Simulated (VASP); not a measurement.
# Si (C2/m) in VASP: a series of runs

The runs below take Si through single point, with PBE+D4.

Program: VASP 6.6.1. These are calculated values, not measurements. Logs are shortened: lines on timing, memory, paths and dates and some standing lists are left out, and cuts for length are marked.

**1. The cell of the first run**

Symmetry: C2/m, No. 12, monoclinic system. Conventional cell: a = 6.647 Å, b = 3.838 Å, c = 6.418 Å, α = 90.00°, β = 102.46°, γ = 90.00°. Within 3.1 Å of Si (site symmetry m) lie 4 Si at 2.35 Å. Si (site symmetry m) has 4 Si at 2.35 to 2.49 Å within 3.1 Å.

**2. Single point, PBE+D4**

The input, INCAR:

```
ALGO = Normal
EDIFF = 1E-7
ENCUT = 520
GGA = PE
ISIF = 2
ISMEAR = -1
IVDW = 13
LASPH = True
LCHARG = False
LREAL = False
LWAVE = False
NBANDS = 16
NELM = 60
PREC = Accurate
SIGMA = 0.1
```

The input, KPOINTS:

```
k-points
0
Gamma
  5 5 5
```

The input, POSCAR:

```
Si
1.0
    0.0000000000      2.7135600000      2.7135600000
    2.7135600000      0.0000000000      2.7135600000
    5.7663150000      5.7663150000      0.6783900000
Si
4
Direct
    0.7031250000      0.7031250000      0.3750000000
    0.4687500000      0.4687500000      0.2500000000
    0.6406250000      0.6406250000      0.8750000000
    0.4062500000      0.4062500000      0.7500000000
```

Potentials or basis: VASP PAW PBE potentials, release 64 (Si).

On the command line:

```console
cat potpaw_PBE.64/Si/POTCAR > POTCAR
mpirun -np 1 vasp_std > vasp.out
```

OUTCAR:

```text
EDIFF = 1E-7
   ENCUT = 520
   GGA = PE
   ISIF = 2
   ISMEAR = -1
   IVDW = 13
   LASPH = True
   LREAL = False
   NELM = 60
   PREC = Accurate

 ion  position               nearest neighbor table
   1  0.703  0.703  0.375-   2 2.35   2 2.35   2 2.35   4 2.35
   2  0.469  0.469  0.250-   1 2.35   1 2.35   1 2.35   3 2.49
   3  0.641  0.641  0.875-   4 2.35   4 2.35   4 2.35   2 2.49
   4  0.406  0.406  0.750-   1 2.35   3 2.35   3 2.35   3 2.35

  LATTYP: Found a base centered monoclinic cell.
 ALAT       =     6.6468373864
 B/A-ratio  =     0.5773502692
 C/A-ratio  =     0.9655525189
 COS(beta)  =    -0.2157659260

  Lattice vectors:

 A1 = (   0.0000000000,   2.7135600000,   2.7135600000)
 A2 = (   2.7135600000,   0.0000000000,   2.7135600000)
 A3 = (   3.0527550000,   3.0527550000,  -4.7487300000)

Analysis of symmetry for initial positions (statically):
=====================================================================
 Subroutine PRICEL returns:
 Original cell was already a primitive cell.

 Routine SETGRP: Setting up the symmetry group for a
 base centered monoclinic supercell.

 Subroutine GETGRP returns: Found  4 space group operations
 (whereof  2 operations were pure point group operations)
 out of a pool of  4 trial point group operations.

The static configuration has the point symmetry C_1h.
 The point group associated with its full space group is C_2h.

Analysis of symmetry for dynamics (positions and initial velocities):
=====================================================================
 Subroutine PRICEL returns:
 Original cell was already a primitive cell.

 Routine SETGRP: Setting up the symmetry group for a
 base centered monoclinic supercell.

 Subroutine GETGRP returns: Found  4 space group operations
 (whereof  2 operations were pure point group operations)
 out of a pool of  4 trial point group operations.

The dynamic configuration has the point symmetry C_1h.
 The point group associated with its full space group is C_2h.

 Subroutine INISYM returns: Found  4 space group operations
 (whereof  2 operations are pure point group operations),
 and found     1 'primitive' translations

----------------------------------------------------------------------------------------

                                     Primitive cell

  volume of cell :      79.9242

  direct lattice vectors                    reciprocal lattice vectors
     0.000000000  2.713560000  2.713560000    -0.195776029  0.172743555  0.195776029
     2.713560000  0.000000000  2.713560000     0.172743555 -0.195776029  0.195776029
     5.766315000  5.766315000  0.678390000     0.092129896  0.092129896 -0.092129896

  length of vectors
     3.837553354  3.837553354  8.182969531     0.326338539  0.326338539  0.159573660

  position of ions in fractional coordinates (direct lattice)
     0.703125000  0.703125000  0.375000000
     0.468750000  0.468750000  0.250000000
     0.640625000  0.640625000  0.875000000
     0.406250000  0.406250000  0.750000000

  ion indices of the primitive-cell ions
   primitive index   ion index
                 1           1
                 2           2
                 3           3
                 4           4

----------------------------------------------------------------------------------------

 KPOINTS: k-points

Automatic generation of k-mesh.
 Grid dimensions read from file:
 generate k-points for:    5    5    5

 Generating k-lattice:

  Cartesian coordinates                     Fractional coordinates (reciprocal lattice)
    -0.039155206  0.034548711  0.039155206     0.200000000  0.000000000 -0.000000000
     0.034548711 -0.039155206  0.039155206     0.000000000  0.200000000 -0.000000000
     0.018425979  0.018425979 -0.018425979     0.000000000  0.000000000  0.200000000

  Length of vectors
     0.065267708  0.065267708  0.031914732

  Shift w.r.t. Gamma in fractional coordinates (k-lattice)
     0.000000000  0.000000000  0.000000000

 Subroutine IBZKPT returns following result:
 ===========================================

 Found     39 irreducible k-points:

 Following reciprocal coordinates:
            Coordinates               Weight
  0.000000  0.000000  0.000000      1.000000
  0.200000  0.000000 -0.000000      4.000000
  0.400000  0.000000  0.000000      4.000000
  0.200000  0.200000 -0.000000      2.000000
  0.400000  0.200000 -0.000000      4.000000
 -0.400000  0.200000  0.000000      4.000000
[... 16 lines left out ...]
 -0.200000 -0.400000  0.200000      4.000000
 -0.200000 -0.200000  0.200000      2.000000
 [... further k-points ...]
   k-points           NKPTS =     39   k-points in BZ     NKDIM =     39   number of bands    NBANDS=     16
   number of dos      NEDOS =    301   number of ions     NIONS =      4
   total plane-waves  NPLWV =  57600
   dimension x,y,z NGX =    30 NGY =   30 NGZ =   64
   dimension x,y,z NGXF=    60 NGYF=   60 NGZF=  128
   ions per type =               4
   NGX,Y,Z   is equivalent  to a cutoff of  13.00, 13.00, 13.00 a.u.
   NGXF,Y,Z  is equivalent  to a cutoff of  25.99, 25.99, 26.00 a.u.
 SYSTEM =  unknown system
   PREC   = accura    normal or accurate (medium, high low for compatibility)
   ISTART =      0    job   : 0-new  1-cont  2-samecut
   ICHARG =      2    charge: 1-file 2-atom 10-const
   ISPIN  =      1    spin polarized calculation?
   LNONCOLLINEAR =      F non collinear calculations
   LSORBIT =      F    spin-orbit coupling
   LASPH  =      T    aspherical Exc in radial PAW
   ENCUT  =  520.0 eV  38.22 Ry    6.18 a.u.   7.14  7.14 15.21*2*pi/ulx,y,z
   NELM   =     60;   NELMIN=  2; NELMDL= -5     # of ELM steps
   EDIFF  = 0.1E-06   stopping-criterion for ELM
   LREAL  =      F    real-space projection
   EDIFFG = 0.1E-05   stopping-criterion for IOM
   NSW    =      0    number of steps for IOM
   IBRION =     -1    ionic relax: 0-MD 1-quasi-New 2-CG
   NFREE  =      0    steps in history (QN), initial steepest desc. (CG)
   ISIF   =      2    stress and relaxation
   ISYM   =      2    0-nonsym 1-usesym 2-fastsym
   POTIM  = 0.5000    time-step for ionic-motion
   TEBEG  =    0.0;   TEEND  =   0.0 temperature during run
   PSTRESS=    0.0 pullay stress
   NELECT =      16.0000    total number of electrons
   NUPDOWN=      -1.0000    fix difference up-down
   EMIN   =  10.00;   EMAX   =-10.00  energy-range for DOS
   EFERMI =   0.00;   METHOD = LEGACY
   ISMEAR =    -1;   SIGMA  =   0.10  broadening in eV -4-tet -1-fermi 0-gaus
   EFERMI_NEDOS =   21; number of points for ismear=-14 and -15
   IALGO  =     38    algorithm
   IMIX   =      4    mixing-type and parameters
     AMIX     =   0.40;   BMIX     =  1.00
     AMIX_MAG =   1.60;   BMIX_MAG =  1.00
  volume/ion in A,a.u.               =      19.98       134.84
  Fermi-wavevector in a.u.,A,eV,Ry     =   0.957684  1.809760 12.478691  0.917158
  Thomas-Fermi vector in A             =   2.086724
   LORBIT       =      0    0 simple, 1 ext, 2 COOP (PROOUT), +10 PAW based schemes
   GGA     = PE    functional components
   LHFCALC =     F    Hartree Fock is set to
   AEXX    =    0.0000 exact exchange contribution
   IVDW    =    13    specifies the selected vdW correction
   LEPSILON=     F    determine dielectric tensor
   LRPA    =     F    only Hartree local field effects (RPA)
 non-spin polarized calculation
  energy-cutoff  :      520.00
  volume of cell :       79.92
 maximum number of plane-waves:      2170
 NGX is ok and might be reduce to    30
   NGX = 15   NGY = 15   NGZ = 31

 number of electron      16.0000000 magnetization

 Free energy of the ion-electron system (eV)
  ---------------------------------------------------
  ext. energy  EPLUGINS =         0.00000000
  ---------------------------------------------------
  free energy    TOTEN  =       -21.26754483 eV

  energy without entropy =      -21.25392973  energy(sigma->0) =      -21.26073728

 E-fermi :   5.8788     XC(G=0):  -9.4605

 val. band max:        5.7797835790   @ k =   0.0000   0.0000   0.2000
 cond. band min:       5.9372045233   @ k =   0.2000   0.2000   0.4000
 fundamental gap:      0.1574209443
 Fermi energy:         5.8787944858

 k-point     1 :       0.0000    0.0000    0.0000
  band No.  band energies     occupation
      1      -6.0935      2.00000
      2      -3.8091      2.00000
      3      -0.9676      2.00000
      4       4.6050      1.99999
      5       4.8755      1.99991
      6       5.2655      1.99567
[... 8 lines left out ...]
     15       9.6331      0.00000
     16      12.8497      0.00000

 k-point     2 :       0.2000    0.0000   -0.0000
  band No.  band energies     occupation
      1      -5.5483      2.00000
      2      -3.6263      2.00000
      3      -0.4270      2.00000
      4       2.6318      2.00000
      5       3.0777      2.00000
      6       4.0560      2.00000
[... 8 lines left out ...]
     15      11.7023      0.00000
     16      12.4793      0.00000

 k-point     3 :       0.4000    0.0000    0.0000
  band No.  band energies     occupation
      1      -4.1011      2.00000
      2      -2.8140      2.00000
      3      -1.2234      2.00000
      4      -0.2591      2.00000
      5       2.9360      2.00000
      6       3.2497      2.00000
[... 8 lines left out ...]
     15      14.1413      0.00000
     16      14.3340      0.00000

 k-point     4 :       0.2000    0.2000   -0.0000
  band No.  band energies     occupation
      1      -5.3131      2.00000
      2      -4.1954      2.00000
      3       0.4733      2.00000
      4       2.5346      2.00000
      5       3.3005      2.00000
      6       4.0500      2.00000
[... 8 lines left out ...]
     15      11.2169      0.00000
     16      12.9471      0.00000
[... 324 lines left out ...]
 k-point    22 :      -0.4000   -0.4000    0.2000
  band No.  band energies     occupation
      1      -4.3045      2.00000
      2      -2.3702      2.00000
      3      -0.9544      2.00000
      4      -0.5603      2.00000
      5       1.9913      2.00000
      6       3.1119      2.00000
[... 8 lines left out ...]
     15      13.9065      0.00000
     16      14.0684      0.00000

 k-point    23 :      -0.2000   -0.4000    0.2000
  band No.  band energies     occupation
      1      -4.3887      2.00000
      2      -3.4389      2.00000
      3       0.0524      2.00000
      4       0.4607      2.00000
      5       2.2501      2.00000
      6       3.1737      2.00000
[... 8 lines left out ...]
     15      12.1871      0.00000
     16      13.1975      0.00000

 k-point    24 :      -0.2000   -0.2000    0.2000
  band No.  band energies     occupation
      1      -4.8917      2.00000
      2      -4.7866      2.00000
      3       1.3460      2.00000
      4       2.2678      2.00000
      5       3.1772      2.00000
      6       3.5609      2.00000
[... 8 lines left out ...]
     15      11.3809      0.00000
     16      12.0879      0.00000

 [... further k-points ...]

------------------------ aborting loop because EDIFF is reached ----------------------------------------

  DFT-D4 for vdW energy calculation

  Edisp (eV):   -1.33168

  FORCE on cell =-STRESS in cart. coord.  units (eV):
  Direction    XX          YY          ZZ          XY          YZ          ZX
  --------------------------------------------------------------------------------------
  -------------------------------------------------------------------------------------
  Total      -1.82023    -1.82023     1.04359    -1.74301    -0.55772    -0.55772
  in kB     -36.48872   -36.48872    20.92007   -34.94079   -11.18011   -11.18011
  external pressure =      -17.35 kB  Pullay stress =        0.00 kB

 VOLUME and BASIS-vectors are now :
 -----------------------------------------------------------------------------
  energy-cutoff  :      520.00
  volume of cell :       79.92
      direct lattice vectors                 reciprocal lattice vectors
     0.000000000  2.713560000  2.713560000    -0.195776029  0.172743555  0.195776029
     2.713560000  0.000000000  2.713560000     0.172743555 -0.195776029  0.195776029
     5.766315000  5.766315000  0.678390000     0.092129896  0.092129896 -0.092129896

 POSITION                                       TOTAL-FORCE (eV/Angst)
 -----------------------------------------------------------------------------------
      4.07034      4.07034      4.07034         0.115590      0.115590      0.249255
      2.71356      2.71356      2.71356        -0.661746     -0.661746     -0.375904
      6.78390      6.78390      4.07034         0.661746      0.661746      0.375904
      5.42712      5.42712      2.71356        -0.115590     -0.115590     -0.249255
 -----------------------------------------------------------------------------------
    total drift:                               -0.000000     -0.000000     -0.000001

  FREE ENERGIE OF THE ION-ELECTRON SYSTEM (eV)
  ---------------------------------------------------
  free  energy   TOTEN  =       -22.5992234951 eV

  energy  without entropy=      -22.5856083981  energy(sigma->0) =      -22.59241595
```

Run time: 34 s. Hardware: 1 thread of AMD EPYC 9R45 (Zen 5), shared host; peak memory 0.19 GiB.

What came out:

```yaml
Free_energy: -22.5992 eV
Pressure: -1.7 GPa
Largest_force: 1.009 eV/Å
Band_gap_on_the_k_mesh: zero (bands 8 and 9 overlap by 0.77 eV)
Dispersion_energy_per_atom: -0.333 eV
```

Forces on the atoms (eV/Å):
```
Si   0.116  0.116  0.249
Si  -0.662 -0.662 -0.376
Si   0.662  0.662  0.376
Si  -0.116 -0.116 -0.249
```

Caveat: the k points lie up to 0.38 Å⁻¹ apart, too coarse for converged energies and pressures of a metal; semilocal functionals underestimate gaps, so a narrow gap can read as zero; forces of over 1 eV/Å act on the atoms, so gaps and moduli don't describe the material at rest.

(Continued in part 2 of 2.)

The gap in the log of VASP goes by the Fermi energy; the results here count the filled bands.